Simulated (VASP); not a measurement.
# K2InGaI6 (Fm-3m) in VASP: single point with PBEsol

Aim: the single point of K2InGaI6 with PBEsol.

Program: VASP 6.6.1. These are calculated values, not measurements. Logs are shortened: lines on timing, memory, paths and dates and some standing lists are left out, and cuts for length are marked.

### Step 1. The structure

Symmetry: Fm-3m, No. 225, cubic system. Conventional cell: a = 12.101 Å, b = 12.101 Å, c = 12.101 Å, α = 90.00°, β = 90.00°, γ = 90.00°. K (site symmetry -43m) is surrounded by 12 I at 4.28 Å. In (site symmetry m-3m) is surrounded by 6 I at 2.97 Å. Around Ga (site symmetry m-3m) lie 6 I at 3.08 Å. Around I (site symmetry 4mm) lie 1 In at 2.97 Å and 1 Ga at 3.08 Å.

The cell comes from a database or a generator and needn't be the stable form of this composition.

### Step 2. Single point, PBEsol

The input, INCAR:

```
SYSTEM = K2InGaI6
ALGO = Normal
EDIFF = 1E-6
ENCUT = 520
GGA = PS
ISIF = 2
ISMEAR = 0
LASPH = .TRUE.
LCHARG = .FALSE.
LREAL = .FALSE.
LWAVE = .FALSE.
NBANDS = 54
NELM = 60
PREC = Accurate
SIGMA = 0.01
```

The input, KPOINTS:

```
k-points
0
G
  3 3 3
  0 0 0
```

The input, POSCAR:

```
K2InGaI6
1.0
    0.0000000000      6.0503860000      6.0503860000
    6.0503860000      0.0000000000      6.0503860000
    6.0503860000      6.0503860000      0.0000000000
K In Ga I
2 1 1 6
Direct
    0.7500000000      0.7500000000      0.7500000000
    0.2500000000      0.2500000000      0.2500000000
    0.5000000000      0.5000000000      0.5000000000
    0.0000000000      0.0000000000      0.0000000000
    0.7451460000      0.2548540000      0.2548540000
    0.2548540000      0.2548540000      0.7451460000
    0.2548540000      0.7451460000      0.7451460000
    0.2548540000      0.7451460000      0.2548540000
    0.7451460000      0.2548540000      0.7451460000
    0.7451460000      0.7451460000      0.2548540000
```

Potentials or basis: VASP PAW PBE potentials, release 64 (K_sv, In_d, Ga_d, I).

Launch:

```console
$ cat potpaw_PBE.64/K_sv/POTCAR potpaw_PBE.64/In_d/POTCAR potpaw_PBE.64/Ga_d/POTCAR potpaw_PBE.64/I/POTCAR > POTCAR
$ mpirun -np 1 vasp_std > vasp.out
```

OUTCAR:

```text
SYSTEM = K2InGaI6
   EDIFF = 1E-6
   ENCUT = 520
   GGA = PS
   ISIF = 2
   ISMEAR = 0
   LASPH = .TRUE.
   LREAL = .FALSE.
   NELM = 60
   PREC = Accurate

 ion  position               nearest neighbor table
   1  0.750  0.750  0.750-
   2  0.250  0.250  0.250-
   3  0.500  0.500  0.500-   5 2.97   6 2.97   7 2.97   8 2.97   9 2.97  10 2.97
   4  0.000  0.000  0.000-   5 3.08   6 3.08   7 3.08   8 3.08   9 3.08  10 3.08
   5  0.745  0.255  0.255-   3 2.97   4 3.08
   6  0.255  0.255  0.745-   3 2.97   4 3.08
   7  0.255  0.745  0.745-   3 2.97   4 3.08
   8  0.255  0.745  0.255-   3 2.97   4 3.08
   9  0.745  0.255  0.745-   3 2.97   4 3.08
  10  0.745  0.745  0.255-   3 2.97   4 3.08

  LATTYP: Found a face centered cubic cell.
 ALAT       =    12.1007720000

  Lattice vectors:

 A1 = (   0.0000000000,   6.0503860000,   6.0503860000)
 A2 = (   6.0503860000,   0.0000000000,   6.0503860000)
 A3 = (   6.0503860000,   6.0503860000,   0.0000000000)

Analysis of symmetry for initial positions (statically):
=====================================================================
 Subroutine PRICEL returns:
 Original cell was already a primitive cell.

 Routine SETGRP: Setting up the symmetry group for a
 face centered cubic supercell.

 Subroutine GETGRP returns: Found 48 space group operations
 (whereof 48 operations were pure point group operations)
 out of a pool of 48 trial point group operations.

The static configuration has the point symmetry O_h .

Analysis of symmetry for dynamics (positions and initial velocities):
=====================================================================
 Subroutine PRICEL returns:
 Original cell was already a primitive cell.

 Routine SETGRP: Setting up the symmetry group for a
 face centered cubic supercell.

 Subroutine GETGRP returns: Found 48 space group operations
 (whereof 48 operations were pure point group operations)
 out of a pool of 48 trial point group operations.

The dynamic configuration has the point symmetry O_h .

 Subroutine INISYM returns: Found 48 space group operations
 (whereof 48 operations are pure point group operations),
 and found     1 'primitive' translations

----------------------------------------------------------------------------------------

                                     Primitive cell

  volume of cell :     442.9750

  direct lattice vectors                    reciprocal lattice vectors
[... 91 lines left out ...]
   TEBEG  =    0.0;   TEEND  =   0.0 temperature during run
   PSTRESS=    0.0 pullay stress
   NELECT =      86.0000    total number of electrons
   NUPDOWN=      -1.0000    fix difference up-down
   EMIN   =  10.00;   EMAX   =-10.00  energy-range for DOS
   EFERMI =   0.00;   METHOD = LEGACY
   ISMEAR =     0;   SIGMA  =   0.01  broadening in eV -4-tet -1-fermi 0-gaus
   EFERMI_NEDOS =   21; number of points for ismear=-14 and -15
   IALGO  =     38    algorithm
   IMIX   =      4    mixing-type and parameters
     AMIX     =   0.40;   BMIX     =  1.00
     AMIX_MAG =   1.60;   BMIX_MAG =  1.00
  volume/ion in A,a.u.               =      44.30       298.93
  Fermi-wavevector in a.u.,A,eV,Ry     =   0.947941  1.791348 12.226084  0.898592
  Thomas-Fermi vector in A             =   2.076082
   LORBIT       =      0    0 simple, 1 ext, 2 COOP (PROOUT), +10 PAW based schemes
   GGA     = PS    functional components
   LHFCALC =     F    Hartree Fock is set to
   AEXX    =    0.0000 exact exchange contribution
   IVDW    =     0    specifies the selected vdW correction
   LEPSILON=     F    determine dielectric tensor
   LRPA    =     F    only Hartree local field effects (RPA)
 non-spin polarized calculation
 Gauss-broadening in eV      SIGMA  =   0.01
  energy-cutoff  :      520.00
  volume of cell :      442.98
 maximum number of plane-waves:     11956
   NGX = 31   NGY = 31   NGZ = 31

 number of electron      85.9999976 magnetization

 Free energy of the ion-electron system (eV)
  ---------------------------------------------------
  ext. energy  EPLUGINS =         0.00000000
  ---------------------------------------------------
  free energy    TOTEN  =       -26.94494782 eV

  energy without entropy =      -26.94494782  energy(sigma->0) =      -26.94494782

 E-fermi :   1.4158     XC(G=0):  -7.5324

 val. band max:        1.3407758297   @ k =  -0.3333   0.3333   0.0000
 cond. band min:       2.1505195832   @ k =   0.3333   0.0000   0.0000
 fundamental gap:      0.8097437535
 Fermi energy:         1.4158285239

 k-point     1 :       0.0000    0.0000    0.0000
  band No.  band energies     occupation
      1     -28.8551      2.00000
      2     -28.8550      2.00000
      3     -13.0442      2.00000
      4     -13.0442      2.00000
      5     -12.8969      2.00000
      6     -12.8969      2.00000
[... 217 lines left out ...]
     53       6.9446      0.00000
     54       6.9759      0.00000

------------------------ aborting loop because EDIFF is reached ----------------------------------------

  FORCE on cell =-STRESS in cart. coord.  units (eV):
  Direction    XX          YY          ZZ          XY          YZ          ZX
  --------------------------------------------------------------------------------------
  -------------------------------------------------------------------------------------
  Total       -3.2414202     -3.2414202     -3.2414202      0.0000000      0.0000000     -0.0000000
  in kB      -11.7237532    -11.7237532    -11.7237532      0.0000000      0.0000000     -0.0000000
  external PRESSURE =     -11.7237532 kB  Pullay stress =       0.0000000 kB

 VOLUME and BASIS-vectors are now :
 -----------------------------------------------------------------------------
  energy-cutoff  :      520.00
  volume of cell :      442.98
      direct lattice vectors                 reciprocal lattice vectors
     0.000000000  6.050386000  6.050386000    -0.082639356  0.082639356  0.082639356
     6.050386000  0.000000000  6.050386000     0.082639356 -0.082639356  0.082639356
     6.050386000  6.050386000  0.000000000     0.082639356  0.082639356 -0.082639356

 POSITION                                       TOTAL-FORCE (eV/Angst)
 -----------------------------------------------------------------------------------
      9.07558      9.07558      9.07558         0.000000      0.000000     -0.000000
      3.02519      3.02519      3.02519        -0.000000     -0.000000     -0.000000
      6.05039      6.05039      6.05039         0.000000      0.000000     -0.000000
      0.00000      0.00000      0.00000         0.000000      0.000000     -0.000000
      3.08393      6.05039      6.05039         0.056596      0.000000     -0.000000
      6.05039      6.05039      3.08393         0.000000      0.000000      0.056596
      9.01684      6.05039      6.05039        -0.056596      0.000000     -0.000000
      6.05039      3.08393      6.05039         0.000000      0.056596     -0.000000
      6.05039      9.01684      6.05039         0.000000     -0.056596     -0.000000
      6.05039      6.05039      9.01684         0.000000      0.000000     -0.056596
 -----------------------------------------------------------------------------------
    total drift:                                0.000000      0.000000      0.000000

  FREE ENERGIE OF THE ION-ELECTRON SYSTEM (eV)
  ---------------------------------------------------
  free  energy   TOTEN  =       -26.9449478187 eV

  energy  without entropy=      -26.9449478187  energy(sigma->0) =      -26.94494782
```

OSZICAR:

```text
N       E                     dE             d eps       ncg     rms          rms(c)
DAV:   1     0.703531242316E+03    0.70353E+03   -0.34956E+04   456   0.145E+03
DAV:   2     0.736538757589E+02   -0.62988E+03   -0.60655E+03   488   0.346E+02
DAV:   3    -0.212713049837E+02   -0.94925E+02   -0.93631E+02   564   0.137E+02
DAV:   4    -0.273037297338E+02   -0.60324E+01   -0.60106E+01   608   0.381E+01
DAV:   5    -0.275443025760E+02   -0.24057E+00   -0.24027E+00   752   0.623E+00    0.697E+00
DAV:   6    -0.270216003132E+02    0.52270E+00   -0.88858E-01   562   0.923E+00    0.454E+00
DAV:   7    -0.269489474008E+02    0.72653E-01   -0.66251E-01   602   0.385E+00    0.115E+00
DAV:   8    -0.269445442919E+02    0.44031E-02   -0.95375E-02   560   0.212E+00    0.610E-01
DAV:   9    -0.269449451612E+02   -0.40087E-03   -0.11207E-02   704   0.458E-01    0.140E-01
DAV:  10    -0.269449254790E+02    0.19682E-04   -0.11003E-03   616   0.167E-01    0.885E-02
DAV:  11    -0.269449423438E+02   -0.16865E-04   -0.99834E-04   520   0.127E-01    0.408E-02
DAV:  12    -0.269449472860E+02   -0.49422E-05   -0.97322E-05   648   0.316E-02    0.156E-02
DAV:  13    -0.269449478187E+02   -0.53272E-06   -0.42622E-06   488   0.816E-03
   1 F= -.26944948E+02 E0= -.26944948E+02  d E =-.862658E-27
```

Run time: 2.6 min. Hardware: 1 thread of AMD EPYC 7R13 (Zen 3), shared host; peak memory 0.61 GiB.

What came out:

```yaml
Free_energy: -26.9449 eV
Pressure: -1.2 GPa
Largest_force: 0.057 eV/Å
Band_gap_on_the_k_mesh: 0.81 eV, indirect (least direct gap 0.93 eV)
```

Forces on the atoms (eV/Å):
```
K    0.000  0.000  0.000
K    0.000  0.000  0.000
In   0.000  0.000  0.000
Ga   0.000  0.000  0.000
I    0.057  0.000  0.000
I    0.000  0.000  0.057
I   -0.057  0.000  0.000
I    0.000  0.057  0.000
I    0.000 -0.057  0.000
I    0.000  0.000 -0.057
```

Levels at points of the mesh, in eV from the valence-band top:
```tsv
k point	band 40	band 41	band 42	band 43	band 44	band 45	band 46	band 47
(0.00, 0.00, 0.00)	-1.01	-0.50	-0.50	-0.50	2.54	2.54	2.54	2.54
```

Caveat: the PAW data sets were made with another functional, which shifts forces and pressure a little; spin-orbit coupling is left out, which moves the levels of the heavy elements; an odd mesh through Γ misses points on the zone boundary, where band edges often lie. A hybrid or GW would open this gap; PBEsol tends to underestimate it.
